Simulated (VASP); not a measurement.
# A single sheet of MgBr2: what the settings do to the work function, part 4 of 4

Wanted: the error that each setting leaves in the work function or ionisation potential of a single sheet of MgBr2.

VASP 6.6.1, plane waves and PAW; the level of theory is named at each step.

So far, highest filled level below the vacuum (eV): step 2 (the base run, PBEsol) 7.28; step 3 (another mesh, mesh points along a 3, k-mesh 3×3×1, PBEsol) 7.25; step 11 (a lower cutoff, ENCUT 210, PBEsol) 7.28; step 12 (a lower cutoff, ENCUT 280, PBEsol) 7.28; step 16 (another level, functional LDA, disp none) 7.47.

## 18. Another level, functional RPBE, disp none

This step: RPBE; plane waves and PAW (Br, Mg) (VASP 6.6.1).

INCAR reads:

```
SYSTEM = MgBr2
PREC = Normal
ENCUT = 350
EDIFF = 1E-06
NELM = 120
ISMEAR = 0
SIGMA = 0.05
LREAL = .FALSE.
ALGO = Normal
GGA = RP
NBANDS = 14
LORBIT = 11
LWAVE = .FALSE.
LCHARG = .FALSE.
KPAR = 4
IDIPOL = 3
LDIPOL = .TRUE.
DIPOL = 0.5 0.5 0.5
LVHAR = .TRUE.
LVACPOTAV = .TRUE.
```

POSCAR reads:

```
MgBr2
1.0
    3.8100000000      0.0000000000      0.0000000000
   -1.9050000000      3.2995567880      0.0000000000
    0.0000000000      0.0000000000     18.1300000000
Br Mg
2 1
Direct
    0.3333333330      0.6666666670      0.5863210150
    0.6666666670      0.3333333330      0.4136789850
    0.0000000000      0.0000000000      0.5000000000
```

KPOINTS reads:

```
Automatic mesh
0
Gamma
9 9 1
0 0 0
```

Potentials, in the order of the species: Br and Mg (PBE family, release 64).

Launch:

```sh
$ mpirun -np 4 vasp_std
```

Output:

```text
[... set-up lines as in an earlier step ...]
 entering main loop
       N       E                     dE             d eps       ncg     rms          rms(c)
DAV:   1     0.107068779364E+03    0.10707E+03   -0.42071E+03   336   0.597E+02
DAV:   3    -0.860732729402E+01   -0.13607E+02   -0.13536E+02   444   0.596E+01
DAV:   4    -0.888035376850E+01   -0.27303E+00   -0.27281E+00   426   0.102E+01
DAV:   5    -0.888432721330E+01   -0.39734E-02   -0.39720E-02   450   0.118E+00    0.387E+00
[...]
DAV:  14    -0.866338759774E+01   -0.19942E-04   -0.15256E-06   418   0.718E-03    0.234E-03
DAV:  15    -0.866340369399E+01   -0.16096E-04   -0.10255E-06   376   0.619E-03    0.218E-03
DAV:  16    -0.866340440314E+01   -0.70915E-06   -0.11232E-07   372   0.200E-03
 [... a notice as in an earlier step ...]

   1 F= -.86634044E+01 E0= -.86634044E+01  d E =-.864708E-15
```

Elapsed: 12 s, on 4 MPI ranks of AMD EPYC 7R43, shared host; peak memory 0.56 GiB.

Parts of OUTCAR (step 18):

```text
  Total        1.1884235      1.1884235     -0.1728689     -0.0000000      0.0000000      0.0000000
  in kB        8.3541724      8.3541724     -1.2152035     -0.0000000      0.0000000      0.0000000
  external PRESSURE =       5.1643804 kB  Pullay stress =       0.0000000 kB

 POSITION                                       TOTAL-FORCE (eV/Angst)
 -----------------------------------------------------------------------------------
     -0.00000      2.19970     10.63000         0.000000      0.000000     -0.050393
      1.90500      1.09985      7.50000         0.000000     -0.000000      0.050393
      0.00000      0.00000      9.06500        -0.000000      0.000000      0.000000
 -----------------------------------------------------------------------------------
    total drift:                               -0.000000      0.000000     -0.000000

  FREE ENERGIE OF THE ION-ELECTRON SYSTEM (eV)
  ---------------------------------------------------
  free  energy   TOTEN  =        -8.6634044031 eV

  energy  without entropy=       -8.6634044031  energy(sigma->0) =       -8.66340440

[... 2 parts as in an earlier step ...]

[... 1 further part left out ...]
[key lines of the parts left out:]
E-fermi :  -4.3378
```

Against the base run its depth below the vacuum changes by -0.08 eV.

## 19. Another level, functional optB88-vdW, disp nonlocal

This step: optB88-vdW; plane waves and PAW (Br, Mg) (VASP 6.6.1).

Changes to INCAR since step 18:

```diff
@@ -9,3 +9,8 @@
 ALGO = Normal
-GGA = RP
+GGA = BO
+AGGAC = 0
+LUSE_VDW = .TRUE.
+PARAM1 = 0.1833333333
+PARAM2 = 0.22
+LASPH = .TRUE.
 NBANDS = 14
```

POSCAR is that of step 18.

KPOINTS is that of step 18.

Launch:

```sh
$ mpirun -np 4 vasp_std
```

Output:

```text
[banner, memory and clock lines left out]
running    4 mpi-ranks, on    1 nodes
[...]
|                                                                             |
|               ----> ADVICE to this user running VASP <----                  |
|                                                                             |
|     You have switched on vdW-DFT.                                           |
|     This routine was written and supplied by Jiri Klimes. We recommend      |
|     that you carefully read and cite the following publications:            |
|       J. Klimes, D.R. Bowler, A. Michelides                                 |
|          J. Phys.: Cond Matt. 22 022201 (2010)                              |
|       J. Klimes, D.R. Bowler, A. Michelides                                 |
|          Phys. Rev. B. 83, 195131 (2011)                                    |
|     and references therein.                                                 |
|                                                                             |

 [... a notice as in an earlier step ...]

 LDA part: xc-table for (Slater+PW92), standard interpolation
 POSCAR, INCAR and KPOINTS ok, starting setup
[...]
entering main loop
       N       E                     dE             d eps       ncg     rms          rms(c)
DAV:   1     0.107262735715E+03    0.10726E+03   -0.41609E+03   336   0.597E+02
DAV:   2     0.104608776676E+02   -0.96802E+02   -0.86830E+02   526   0.128E+02
DAV:   3    -0.424785198343E+01   -0.14709E+02   -0.14601E+02   438   0.613E+01
DAV:   4    -0.456616512829E+01   -0.31831E+00   -0.31817E+00   408   0.108E+01
[...]
DAV:  15    -0.430817001734E+01    0.21946E-04   -0.47230E-06   372   0.186E-02    0.141E-03
DAV:  16    -0.430815298427E+01    0.17033E-04   -0.33819E-06   420   0.203E-02    0.475E-04
DAV:  17    -0.430815238857E+01    0.59569E-06   -0.54921E-06   336   0.229E-02
 [... a notice as in an earlier step ...]

   1 F= -.43081524E+01 E0= -.43081524E+01  d E =-.618424E-12
```

Wall time 59 s (4 MPI ranks); peak memory 1.3 GiB; 3.8 min of CPU time.

OUTCAR, selected parts (step 19):

```text
  Total       -0.0360563     -0.0360563     -0.8427473      0.0000000      0.0000000      0.0000000
  in kB       -0.2534623     -0.2534623     -5.9241982      0.0000000      0.0000000      0.0000000
  external PRESSURE =      -2.1437076 kB  Pullay stress =       0.0000000 kB

 POSITION                                       TOTAL-FORCE (eV/Angst)
 -----------------------------------------------------------------------------------
     -0.00000      2.19970     10.63000        -0.000000     -0.000000     -0.247015
      1.90500      1.09985      7.50000         0.000000      0.000000      0.247015
      0.00000      0.00000      9.06500         0.000000      0.000000      0.000000
 -----------------------------------------------------------------------------------
    total drift:                                0.000000      0.000000     -0.000000

  FREE ENERGIE OF THE ION-ELECTRON SYSTEM (eV)
  ---------------------------------------------------
  free  energy   TOTEN  =        -4.3081523886 eV

  energy  without entropy=       -4.3081523886  energy(sigma->0) =       -4.30815239

[... 2 parts as in an earlier step ...]

[... 1 further part left out ...]
[key lines of the parts left out:]
E-fermi :  -4.6229
```

Against the base run its depth below the vacuum changes by +0.20 eV.

## 20. Another level, functional r2SCAN, disp none

This step: r2SCAN; plane waves and PAW (Br, Mg) (VASP 6.6.1).

Changes to INCAR since step 19:

```diff
@@ -9,7 +9,3 @@
 ALGO = Normal
-GGA = BO
-AGGAC = 0
-LUSE_VDW = .TRUE.
-PARAM1 = 0.1833333333
-PARAM2 = 0.22
+METAGGA = R2SCAN
 LASPH = .TRUE.
```

POSCAR is that of step 19.

KPOINTS is that of step 19.

Launch:

```sh
$ mpirun -np 4 vasp_std
```

Output:

```text
[banner, memory and clock lines left out]
running    4 mpi-ranks, on    1 nodes
[...]
[... a notice as in an earlier step ...]

 LDA part: xc-table for (None), standard interpolation
 POSCAR, INCAR and KPOINTS ok, starting setup
[...]
entering main loop
       N       E                     dE             d eps       ncg     rms          rms(c)
DAV:   1     0.802326952574E+02    0.80233E+02   -0.42843E+03   336   0.602E+02
DAV:   2    -0.241980130407E+02   -0.10443E+03   -0.96768E+02   542   0.139E+02
DAV:   3    -0.385612103741E+02   -0.14363E+02   -0.14285E+02   444   0.617E+01
DAV:   4    -0.388430493664E+02   -0.28184E+00   -0.28172E+00   456   0.106E+01
[...]
DAV:  18    -0.357563232673E+02   -0.18391E-05   -0.18701E-07   360   0.456E-03    0.125E-03
DAV:  19    -0.357563260293E+02   -0.27620E-05   -0.41299E-07   330   0.743E-03    0.202E-03
DAV:  20    -0.357563257910E+02    0.23834E-06   -0.18309E-07   348   0.477E-03
 [... a notice as in an earlier step ...]

   1 F= -.35756326E+02 E0= -.35756326E+02  d E =-.880434E-16
```

It took 45 s on 4 MPI ranks; peak memory 0.58 GiB.

Parts of OUTCAR (step 20):

```text
  Total       -0.1232469     -0.1232469     -1.1516984     -0.0000000      0.0000000      0.0000000
  in kB       -0.8663798     -0.8663798     -8.0960083     -0.0000000      0.0000000      0.0000000
  external PRESSURE =      -3.2762560 kB  Pullay stress =       0.0000000 kB

 POSITION                                       TOTAL-FORCE (eV/Angst)
 -----------------------------------------------------------------------------------
     -0.00000      2.19970     10.63000         0.000000     -0.000000     -0.360899
      1.90500      1.09985      7.50000        -0.000000      0.000000      0.360899
      0.00000      0.00000      9.06500        -0.000000     -0.000000      0.000000
 -----------------------------------------------------------------------------------
    total drift:                                0.000000      0.000000     -0.000000

  FREE ENERGIE OF THE ION-ELECTRON SYSTEM (eV)
  ---------------------------------------------------
  free  energy   TOTEN  =       -35.7563257910 eV

  energy  without entropy=      -35.7563257910  energy(sigma->0) =      -35.75632579

[... 2 parts as in an earlier step ...]

[... 1 further part left out ...]
[key lines of the parts left out:]
E-fermi :  -4.7866
```

Against the base run its depth below the vacuum changes by +0.38 eV.

## 21. Side by side

Times are for 4 MPI ranks of AMD EPYC 7R43, shared host. The series side by side:

| no. | functional | highest filled level below the vacuum (eV) | time | memory (GiB) |
| --- | --- | --- | --- | --- |
| 1 | LDA | 7.465 | 10 s | 0.51 |
| 2 | PBE | 7.266 | 12 s | 0.58 |
| 3 | RPBE | 7.205 | 12 s | 0.56 |
| 4 | optB88-vdW | 7.483 | 59 s | 1.3 |
| 5 | r2SCAN | 7.662 | 45 s | 0.58 |

## 22. All runs together

This step: slab, study of settings, base PBEsol; plane waves and PAW (VASP 6.6.1).

Derived from the runs above.

Numbers from this step:

```
highest filled level below the vacuum : 7.284 eV
```

Energies of other functionals are not comparable and are left out. All runs:

| change from the base run | level below the vacuum (eV) | shift (eV) | energy change (meV/atom) | core seconds |
| --- | --- | --- | --- | --- |
| base | 7.284 | 0 | 0 | 48 |
| mesh 3 x 3 | 7.248 | -0.035 | 34.7 | 20 |
| mesh 6 x 6 | 7.283 | 0 | 0.2 | 40.8 |
| mesh 12 x 12 | 7.284 | 0 | 0 | 58.4 |
| vacuum 5 A | - | - | 1.2 | 19.2 |
| vacuum 8 A | 7.274 | -0.01 | 0 | 28.8 |
| vacuum 24 A | 7.284 | 0 | 0.1 | 71.2 |
| cutoff 210 eV | 7.282 | -0.001 | 2.4 | 24.8 |
| cutoff 280 eV | 7.284 | 0 | 0.4 | 33.6 |
| smearing 0.02 eV | 7.284 | 0 | 0 | 44 |
| smearing 0.4 eV | 7.284 | 0 | 0 | 43.2 |
| LDA | 7.465 | 0.182 | - | 40 |
| PBE | 7.266 | -0.018 | - | 48.8 |
| RPBE | 7.205 | -0.079 | - | 46.4 |
| optB88-vdW | 7.483 | 0.199 | - | 236 |
| r2SCAN | 7.662 | 0.378 | - | 180 |

## 23. Outcome

* highest filled level below the vacuum: 7.28 eV

**Reading.** The base run puts the highest filled level 7.28 eV below the vacuum at the upper face. Among the meshes tried the largest shift is -0.04 eV (mesh 3 x 3, at 0.42 times the cost). The vacuum widths shift it by about 0.01 eV or less. The lower cutoffs shift it by about 0.01 eV or less. The smearing widths shift it by about 0.01 eV or less. With vacuum 5 A no flat vacuum forms, so no level is given there, and the line on vacuum widths holds for the others alone. The functionals span 0.46 eV, from RPBE to r2SCAN. The program warns that it found no field-free region at its default tolerance, also in runs whose level could not be checked against a flat part of the potential; that adds doubt to those levels. The thickness of the slab was not varied, and the small cell can't reconstruct. Costs come from a shared host, and the base run also writes a finer density of states, so small ratios mean little. All runs hold the atoms as cut and share one family of PAW data sets, so relaxation and each functional's own lattice are left out. LASPH is on in the runs with optB88-vdW and r2SCAN and off in those with LDA, PBE, PBEsol and RPBE, so these rows differ in more than the functional.

[Lines on the potential files, build, host, timing and source positions are cut from VASP's logs without a mark.]

[Logs are printed without paths, hosts, clocks, repeated set-up lines and the standing remarks that a program may print on its own settings, such as how far it seeks lower states.]

[Hosts, paths, dates, database ids (printed as entryN), source tags and the programs' standing remarks are cut or masked in the printed files.]

[Runs that stopped without an error message from VASP are left out.]

[In band tables of VASP the shares of atoms and orbitals are scaled to a sum of 1 inside the atoms' spheres.]
